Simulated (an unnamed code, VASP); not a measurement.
# PbSO4 in two plane-wave programs

One calculation is typed for both programs; each brings its own data sets. How far apart do they land? The cell is taken from a series of runs on this material, whose earlier steps may have relaxed, scaled, displaced or heated it; both programs get it as it stands.

Main program and level: unnamed code; plane waves, with VASP 6.6.1 beside it; PBEsol, spin-orbit coupling.

### 1. The structure

Symmetry: Pnma, No. 62, orthorhombic system. The conventional cell has a = 14.123 Å, b = 5.217 Å, c = 4.710 Å, α = 90.00°, β = 90.00°, γ = 90.00°. Nearest to Pb lie 5 O at 2.44 to 2.74 Å. Nearest to S lie 4 O at 1.47 to 1.51 Å. Nearest to O lie 1 S at 1.51 Å and 1 Pb at 2.54 Å. Nearest to O lie 1 S at 1.49 Å and 2 Pb at 2.74 Å. Nearest to O lie 1 S at 1.47 Å and 1 Pb at 2.44 Å. Farther neighbours and most contacts between anions are not listed.

### 2. VASP: single point, PBEsol, spin-orbit coupling

A single point takes one fixed geometry, so differences don't come from the geometry; what else differs is listed under the comparison.

Lines of VASP's logs that name or quote its potential files are left out.

Contents of INCAR:

```
SYSTEM = PbSO4
PREC = Accurate
ENCUT = 520
EDIFF = 1E-06
NELM = 200
ISMEAR = 0
SIGMA = 0.01
LREAL = .FALSE.
ALGO = Normal
GGA = PS
LNONCOLLINEAR = .TRUE.
MAGMOM = 0 0 0 0 0 0 0 0 0 0 0 0 0 0 0 0 0 0 0 0 0 0 0 0 0 0 0 0 0 0 0 0 0 0 0 0 0 0 0 0 0 0 0 0 0 0 0 0 0 0 0 0 0 0 0 0 0 0 0 0 0 0 0 0 0 0 0 0 0 0 0 0
NBANDS = 224
GGA_COMPAT = .FALSE.
LASPH = .TRUE.
LSORBIT = .TRUE.
LORBIT = 11
LWAVE = .FALSE.
LCHARG = .FALSE.
ISIF = 2
EFERMI = MIDGAP
KPAR = 4
```

Contents of POSCAR:

```
PbSO4
1.0
   14.1229125508      0.0000000000      0.0000000000
    0.0000000000      5.2165494384      0.0000000000
    0.0000000000      0.0000000000      4.7101552630
Pb S O
4 4 16
Direct
    0.5991591947      0.2500000000      0.2923566946
    0.0991591947      0.2500000000      0.2076433054
    0.4008408053      0.7500000000      0.7076433054
    0.9008408053      0.7500000000      0.7923566946
    0.8656608872      0.2500000000      0.3360732422
    0.1343391128      0.7500000000      0.6639267578
    0.3656608872      0.2500000000      0.1639267578
    0.6343391128      0.7500000000      0.8360732422
    0.4199043356      0.0166712842      0.2599277816
    0.8651274746      0.2500000000      0.6514235329
    0.0800956644      0.5166712842      0.7599277816
    0.6348725254      0.7500000000      0.1514235329
    0.2699195218      0.2500000000      0.2862562341
    0.3651274746      0.2500000000      0.8485764671
    0.5800956644      0.5166712842      0.7400722184
    0.4199043356      0.4833287158      0.2599277816
    0.2300804782      0.7500000000      0.7862562341
    0.5800956644      0.9833287158      0.7400722184
    0.7699195218      0.2500000000      0.2137437659
    0.9199043356      0.0166712842      0.2400722184
    0.0800956644      0.9833287158      0.7599277816
    0.7300804782      0.7500000000      0.7137437659
    0.1348725254      0.7500000000      0.3485764671
    0.9199043356      0.4833287158      0.2400722184
```

Contents of KPOINTS:

```
Automatic mesh
0
Gamma
2 4 4
0 0 0
```

The projector-augmented-wave data sets are Pb_d, S and O (PBE family, release 64).

Launch:

```sh
$ mpirun -np 4 vasp_ncl
```

Numbers of over 12 decimals in the logs are rounded to 6 here.

What it wrote:

```text
[banner, memory and clock lines left out]
running    4 mpi-ranks, on    1 nodes
 distrk:  each k-point on    1 cores,    4 groups
 distr:  one band on    1 cores,    1 groups

 POSCAR found type information on POSCAR PbS O
 POSCAR found :  3 types and      24 ions
|                                                                             |
|               ----> ADVICE to this user running VASP <----                  |
|                                                                             |
|     You have a (more or less) 'large supercell' and for larger cells it     |
|     might be more efficient to use real-space projection operators.         |
|     Therefore, try LREAL= Auto in the INCAR file.                           |
|     Mind: For very accurate calculation, you might also keep the            |
|     reciprocal projection scheme (i.e. LREAL=.FALSE.).                      |
|                                                                             |

|                                                                             |
|               ----> ADVICE to this user running VASP <----                  |
|                                                                             |
|     You enforced a specific xc type in the INCAR file but a different       |
|     [... a line on the potential file left out ...]
|     I HOPE YOU KNOW WHAT YOU ARE DOING!                                     |
|                                                                             |

 LDA part: xc-table for (Slater+PW92), standard interpolation
 POSCAR, INCAR and KPOINTS ok, starting setup
 FFT: planning ... GRIDC
 FFT: planning ... GRID_SOFT
 FFT: planning ... GRID
 WAVECAR not read
 entering main loop
       N       E                     dE             d eps       ncg     rms          rms(c)
DAV:   1     0.239300712649E+04    0.23930E+04   -0.81971E+04  8064   0.171E+03
DAV:   2     0.294223229775E+03   -0.20988E+04   -0.19479E+04  8800   0.479E+02
DAV:   3    -0.133442837731E+03   -0.42767E+03   -0.40543E+03  8808   0.236E+02
DAV:   4    -0.173013646294E+03   -0.39571E+02   -0.39012E+02 11328   0.737E+01
DAV:   5    -0.174415328088E+03   -0.14017E+01   -0.13947E+01 11944   0.160E+01    0.843E+01
DAV:   6    -0.153367703098E+03    0.21048E+02   -0.79682E+01 11688   0.303E+01    0.505E+01
DAV:   7    -0.153597115828E+03   -0.22941E+00   -0.88563E+00 11728   0.989E+00    0.655E+00
DAV:   8    -0.153579372054E+03    0.17744E-01   -0.43258E-01 12240   0.342E+00    0.217E+00
DAV:   9    -0.153582626763E+03   -0.32547E-02   -0.29309E-02 10856   0.790E-01    0.105E+00
DAV:  10    -0.153585381961E+03   -0.27552E-02   -0.48998E-03  9976   0.428E-01    0.526E-01
DAV:  11    -0.153587365320E+03   -0.19834E-02   -0.42789E-03  9392   0.294E-01    0.151E-01
DAV:  12    -0.153587406984E+03   -0.41665E-04   -0.41707E-04 12184   0.113E-01    0.678E-02
DAV:  13    -0.153587535535E+03   -0.12855E-03   -0.33144E-04 10232   0.653E-02    0.352E-02
DAV:  14    -0.153587571982E+03   -0.36447E-04   -0.33152E-05 10392   0.309E-02    0.259E-02
DAV:  15    -0.153587574666E+03   -0.26843E-05   -0.88092E-06 10968   0.121E-02    0.104E-02
DAV:  16    -0.153587574823E+03   -0.15702E-06   -0.89238E-07  6624   0.675E-03
   1 F= -.15358757E+03 E0= -.15358757E+03  d E =0.000000E+00  mag=    -0.0000     0.0000     0.0000
```

OUTCAR, selected parts (step 2):

```text
ion  position               nearest neighbor table
   1  0.599  0.250  0.292-  19 2.44  18 2.54  15 2.54  12 2.74  12 2.74  16 2.81   9 2.81  18 2.96
                            15 2.96   7 3.35   8 3.42   8 3.42
   2  0.099  0.250  0.208-  13 2.44  11 2.54  21 2.54  23 2.74  23 2.74  24 2.81  20 2.81  21 2.96
                            11 2.96   5 3.35   6 3.42   6 3.42
   3  0.401  0.750  0.708-  17 2.44  16 2.54   9 2.54  14 2.74  14 2.74  18 2.81  15 2.81  16 2.96
                             9 2.96   8 3.35   7 3.42   7 3.42
   4  0.901  0.750  0.792-  22 2.44  20 2.54  24 2.54  10 2.74  10 2.74  21 2.81  11 2.81  24 2.96
                            20 2.96   6 3.35   5 3.42   5 3.42
   5  0.866  0.250  0.336-  19 1.47  10 1.49  20 1.51  24 1.51   2 3.35   4 3.42   4 3.42
   6  0.134  0.750  0.664-  17 1.47  23 1.49  21 1.51  11 1.51   4 3.35   2 3.42   2 3.42
   7  0.366  0.250  0.164-  13 1.47  14 1.49   9 1.51  16 1.51   1 3.35   3 3.42   3 3.42
   8  0.634  0.750  0.836-  22 1.47  12 1.49  18 1.51  15 1.51   3 3.35   1 3.42   1 3.42
   9  0.420  0.017  0.260-   7 1.51   3 2.54   1 2.81   3 2.96
  10  0.865  0.250  0.651-   5 1.49   4 2.74   4 2.74
  11  0.080  0.517  0.760-   6 1.51   2 2.54   4 2.81   2 2.96
  12  0.635  0.750  0.151-   8 1.49   1 2.74   1 2.74
  13  0.270  0.250  0.286-   7 1.47   2 2.44
  14  0.365  0.250  0.849-   7 1.49   3 2.74   3 2.74
  15  0.580  0.517  0.740-   8 1.51   1 2.54   3 2.81   1 2.96
  16  0.420  0.483  0.260-   7 1.51   3 2.54   1 2.81   3 2.96
  17  0.230  0.750  0.786-   6 1.47   3 2.44
  18  0.580  0.983  0.740-   8 1.51   1 2.54   3 2.81   1 2.96
  19  0.770  0.250  0.214-   5 1.47   1 2.44
  20  0.920  0.017  0.240-   5 1.51   4 2.54   2 2.81   4 2.96
  21  0.080  0.983  0.760-   6 1.51   2 2.54   4 2.81   2 2.96
  22  0.730  0.750  0.714-   8 1.47   4 2.44
  23  0.135  0.750  0.349-   6 1.49   2 2.74   2 2.74
  24  0.920  0.483  0.240-   5 1.51   4 2.54   2 2.81   4 2.96

  LATTYP: Found a simple orthorhombic cell.
 ALAT       =     4.7101552630
 B/A-ratio  =     1.1075111429
 C/A-ratio  =     2.9983963929

 Subroutine GETGRP returns: Found  8 space group operations
 (whereof  2 operations were pure point group operations)

The static configuration has the point symmetry S_2 .
 The point group associated with its full space group is D_2h.

 Found     18 irreducible k-points:

   k-points           NKPTS =     18   k-points in BZ     NKDIM =     18   number of bands    NBANDS=    224

   dimension x,y,z NGX =   108 NGY =   40 NGZ =   36
   dimension x,y,z NGXF=   216 NGYF=   80 NGZF=   72

   ENCUT  =  520.0 eV  38.22 Ry    6.18 a.u.  26.26  9.70  8.76*2*pi/ulx,y,z

   NELECT =     176.0000    total number of electrons

 k-points in reciprocal lattice and weights: Automatic mesh
   0.00000000  0.00000000  0.00000000       0.031
   0.50000000  0.00000000  0.00000000       0.031
   0.00000000  0.25000000  0.00000000       0.062
   0.50000000  0.25000000  0.00000000       0.062
   0.00000000  0.50000000  0.00000000       0.031
   0.50000000  0.50000000  0.00000000       0.031
   0.00000000  0.00000000  0.25000000       0.062
   0.50000000  0.00000000  0.25000000       0.062
   0.00000000  0.25000000  0.25000000       0.125
[...]
0.00000000  0.50000000  0.50000000       0.031
   0.50000000  0.50000000  0.50000000       0.031

 average (electrostatic) potential at core
       1 -92.8064       2 -92.8064       3 -92.8064       4 -92.8064       5 -92.0363
       6 -92.0363       7 -92.0363       8 -92.0363       9 -71.7732      10 -71.5274
      11 -71.7732      12 -71.5274      13 -71.5878      14 -71.5274      15 -71.7732
      16 -71.7732      17 -71.5878      18 -71.7732      19 -71.5878      20 -71.7732
      21 -71.7732      22 -71.5878      23 -71.5274      24 -71.7732

 E-fermi :   4.3712

 k-point     1 :       0.0000    0.0000    0.0000
  band No.  band energies     occupation
    ...
    172       1.9578      1.00000
    173       2.0504      1.00000
    174       2.0504      1.00000
    175       2.0680      1.00000
    176       2.0680      1.00000
    177       6.5994      0.00000
    178       6.5994      0.00000
    179       6.6508      0.00000
    180       6.6508      0.00000
    181       6.9145      0.00000
    ...

 k-point     2 :       0.5000    0.0000    0.0000
  band No.  band energies     occupation
    ...
    172       1.8989      1.00000
    173       2.0250      1.00000
    174       2.0250      1.00000
    175       2.0250      1.00000
    176       2.0250      1.00000
    177       6.5963      0.00000
    178       6.5963      0.00000
    179       6.5963      0.00000
[...]
181       6.9535      0.00000
    ...

 k-point     5 :       0.0000    0.5000    0.0000
  band No.  band energies     occupation
    ...
    172       2.1288      1.00000
    173       2.3655      1.00000
    174       2.3655      1.00000
    175       2.3655      1.00000
    176       2.3655      1.00000
    177       6.3407      0.00000
    178       6.3407      0.00000
    179       6.3407      0.00000
    180       6.3407      0.00000
    181       6.6926      0.00000
    ...

  Total       -1.5954621     -1.0957871     -1.4878767      0.0000000      0.0000000      0.0000000
  in kB       -7.3663825     -5.0593409     -6.8696515      0.0000000      0.0000000      0.0000000
  external PRESSURE =      -6.4317916 kB  Pullay stress =       0.0000000 kB

  energy-cutoff  :      520.00
  volume of cell :      347.01
      direct lattice vectors                 reciprocal lattice vectors
    14.122912551  0.000000000  0.000000000     0.070806924  0.000000000  0.000000000
     0.000000000  5.216549438  0.000000000     0.000000000  0.191697599  0.000000000
     0.000000000  0.000000000  4.710155263     0.000000000  0.000000000  0.212307226

 POSITION                                       TOTAL-FORCE (eV/Angst)
 -----------------------------------------------------------------------------------
      8.46187      1.30414      1.37705         0.017564      0.000000      0.028177
      1.40042      1.30414      0.97803         0.017564      0.000000     -0.028177
      5.66104      3.91241      3.33311        -0.017564      0.000000     -0.028177
     12.72250      3.91241      3.73212        -0.017564      0.000000      0.028177
     12.22565      1.30414      1.58296        -0.084974      0.000000     -0.004474
      1.89726      3.91241      3.12720         0.084974      0.000000      0.004474
      5.16420      1.30414      0.77212        -0.084974     -0.000000      0.004474
      8.95872      3.91241      3.93803         0.084974      0.000000     -0.004474
      5.93027      0.08697      1.22430        -0.038449      0.045999     -0.007276
     12.21812      1.30414      3.06831         0.008696      0.000000     -0.097205
      1.13118      2.69524      3.57938         0.038449      0.045999     -0.007276
      8.96625      3.91241      0.71323        -0.008696      0.000000     -0.097205
      3.81205      1.30414      1.34831         0.115082      0.000000     -0.061937
      5.15666      1.30414      3.99693         0.008696      0.000000      0.097205
      8.19264      2.69524      3.48586         0.038449      0.045999      0.007276
      5.93027      2.52131      1.22430        -0.038449     -0.045999     -0.007276
      3.24941      3.91241      3.70339        -0.115082      0.000000     -0.061937
      8.19264      5.12958      3.48586         0.038449     -0.045999      0.007276
     10.87351      1.30414      1.00677         0.115082      0.000000      0.061937
     12.99173      0.08697      1.13078        -0.038449      0.045999      0.007276
      1.13118      5.12958      3.57938         0.038449     -0.045999     -0.007276
     10.31086      3.91241      3.36184        -0.115082      0.000000      0.061937
      1.90479      3.91241      1.64185        -0.008696      0.000000      0.097205
     12.99173      2.52131      1.13078        -0.038449     -0.045999      0.007276
 -----------------------------------------------------------------------------------
    total drift:                                0.000000     -0.000000     -0.000000

  FREE ENERGIE OF THE ION-ELECTRON SYSTEM (eV)
  ---------------------------------------------------
  free  energy   TOTEN  =      -153.5875748230 eV

  energy  without entropy=     -153.5875748230  energy(sigma->0) =     -153.58757482

 Spin-Orbit-Coupling matrix elements
 Ion:    1  E_soc:     -0.5759631
 Ion:    2  E_soc:     -0.5759631
 Ion:    3  E_soc:     -0.5759631
 Ion:    4  E_soc:     -0.5759631
 Ion:    5  E_soc:     -0.0012703
 Ion:    6  E_soc:     -0.0012703
 Ion:    7  E_soc:     -0.0012703
 Ion:    8  E_soc:     -0.0012703
 Ion:    9  E_soc:     -0.0002936
 Ion:   10  E_soc:     -0.0002390
 Ion:   11  E_soc:     -0.0002936
 Ion:   12  E_soc:     -0.0002390
 Ion:   13  E_soc:     -0.0003131
 Ion:   14  E_soc:     -0.0002390
 Ion:   15  E_soc:     -0.0002936
 Ion:   16  E_soc:     -0.0002936
 Ion:   17  E_soc:     -0.0003131
 Ion:   18  E_soc:     -0.0002936
 Ion:   19  E_soc:     -0.0003131
 Ion:   20  E_soc:     -0.0002936
 Ion:   21  E_soc:     -0.0002936
 Ion:   22  E_soc:     -0.0003131
 Ion:   23  E_soc:     -0.0002390
 Ion:   24  E_soc:     -0.0002936

 total charge
# of ion       s       p       d       tot
------------------------------------------
    1        1.536   0.301   9.861  11.698
    2        1.536   0.301   9.861  11.698
    3        1.536   0.301   9.861  11.698
    4        1.536   0.301   9.861  11.698
    5        1.228   2.269   0.000   3.497
    6        1.228   2.269   0.000   3.497
    7        1.228   2.269   0.000   3.497
    8        1.228   2.269   0.000   3.497
    9        1.580   3.526   0.000   5.106
   10        1.585   3.527   0.000   5.112
   11        1.580   3.526   0.000   5.106
   12        1.585   3.527   0.000   5.112
   13        1.579   3.559   0.000   5.138
   14        1.585   3.527   0.000   5.112
   15        1.580   3.526   0.000   5.106
   16        1.580   3.526   0.000   5.106
   17        1.579   3.559   0.000   5.138
   18        1.580   3.526   0.000   5.106
   19        1.579   3.559   0.000   5.138
   20        1.580   3.526   0.000   5.106
   21        1.580   3.526   0.000   5.106
   22        1.579   3.559   0.000   5.138
   23        1.585   3.527   0.000   5.112
   24        1.580   3.526   0.000   5.106
--------------------------------------------------
tot         36.352  66.833  39.445 142.630

 magnetization (x)
# of ion       s       p       d       tot
------------------------------------------
    1        0.000   0.000   0.000   0.000
    2        0.000   0.000   0.000   0.000
    3        0.000   0.000   0.000   0.000
    4        0.000   0.000   0.000   0.000
    5        0.000   0.000   0.000   0.000
    6        0.000   0.000   0.000   0.000
    7        0.000   0.000   0.000   0.000
    8        0.000   0.000   0.000   0.000
    9       -0.000   0.000   0.000   0.000
   10        0.000   0.000   0.000   0.000
   11       -0.000   0.000   0.000   0.000
   12        0.000   0.000   0.000   0.000
   13        0.000   0.000   0.000   0.000
   14        0.000   0.000   0.000   0.000
   15        0.000  -0.000   0.000  -0.000
   16        0.000  -0.000   0.000  -0.000
   17        0.000   0.000   0.000   0.000
   18       -0.000   0.000   0.000   0.000
   19        0.000   0.000   0.000   0.000
   20        0.000  -0.000   0.000  -0.000
   21        0.000  -0.000   0.000  -0.000
   22        0.000   0.000   0.000   0.000
   23        0.000   0.000   0.000   0.000
   24       -0.000   0.000   0.000   0.000
--------------------------------------------------
tot          0.000  -0.000   0.000  -0.000

 magnetization (y)
# of ion       s       p       d       tot
------------------------------------------
    1       -0.000  -0.000   0.000   0.000
    2        0.000   0.000  -0.000  -0.000
    3       -0.000  -0.000   0.000   0.000
    4        0.000   0.000  -0.000  -0.000
    5       -0.000  -0.000   0.000  -0.000
    6       -0.000  -0.000   0.000  -0.000
    7        0.000   0.000   0.000   0.000
    8        0.000   0.000   0.000   0.000
    9        0.000  -0.000   0.000  -0.000
   10       -0.000   0.000   0.000   0.000
   11       -0.000   0.000   0.000   0.000
   12        0.000  -0.000   0.000  -0.000
   13        0.000  -0.000   0.000  -0.000
   14        0.000  -0.000   0.000  -0.000
   15        0.000  -0.000   0.000  -0.000
   16        0.000  -0.000   0.000  -0.000
   17       -0.000   0.000   0.000   0.000
   18        0.000  -0.000   0.000  -0.000
   19       -0.000   0.000   0.000   0.000
   20       -0.000   0.000   0.000   0.000
   21       -0.000   0.000   0.000   0.000
   22        0.000  -0.000   0.000  -0.000
   23       -0.000   0.000   0.000   0.000
   24       -0.000   0.000   0.000   0.000
--------------------------------------------------
tot          0.000  -0.000   0.000  -0.000

 magnetization (z)
# of ion       s       p       d       tot
------------------------------------------
    1        0.000   0.000   0.000   0.000
    2        0.000   0.000   0.000   0.000
    3        0.000   0.000   0.000   0.000
    4        0.000   0.000   0.000   0.000
    5        0.000   0.000   0.000   0.000
    6        0.000   0.000   0.000   0.000
    7        0.000   0.000   0.000   0.000
    8        0.000   0.000   0.000   0.000
    9       -0.000  -0.000   0.000  -0.000
   10        0.000   0.000   0.000   0.000
   11        0.000   0.000   0.000   0.000
   12        0.000   0.000   0.000   0.000
   13        0.000   0.000   0.000   0.000
   14        0.000   0.000   0.000   0.000
   15        0.000   0.000   0.000   0.000
   16        0.000   0.000   0.000   0.000
   17        0.000   0.000   0.000   0.000
   18       -0.000  -0.000   0.000  -0.000
   19        0.000   0.000   0.000   0.000
   20       -0.000  -0.000   0.000  -0.000
   21       -0.000  -0.000   0.000  -0.000
   22        0.000   0.000   0.000   0.000
   23        0.000   0.000   0.000   0.000
   24        0.000   0.000   0.000   0.000
--------------------------------------------------
tot          0.000   0.000   0.000   0.000

[... 1 further part left out ...]
```

VASP adds spin-orbit coupling inside the spheres on scalar-relativistic partial waves, which describe the 6p1/2 states imperfectly, so such gaps can be off by a tenth of an eV or more.

[end of part 1 of 2]

[Lines on the potential files, build, host, timing and source positions are cut from VASP's logs without a mark.]

[Logs are printed without paths, hosts, clocks, repeated set-up lines and the standing remarks that a program may print on its own settings, such as how far it seeks lower states.]

[Hosts, paths, dates, database ids (printed as entryN), source tags and the programs' standing remarks are cut or masked in the printed files.]

[VASP runs that did not converge can be left out without a line of their own.]
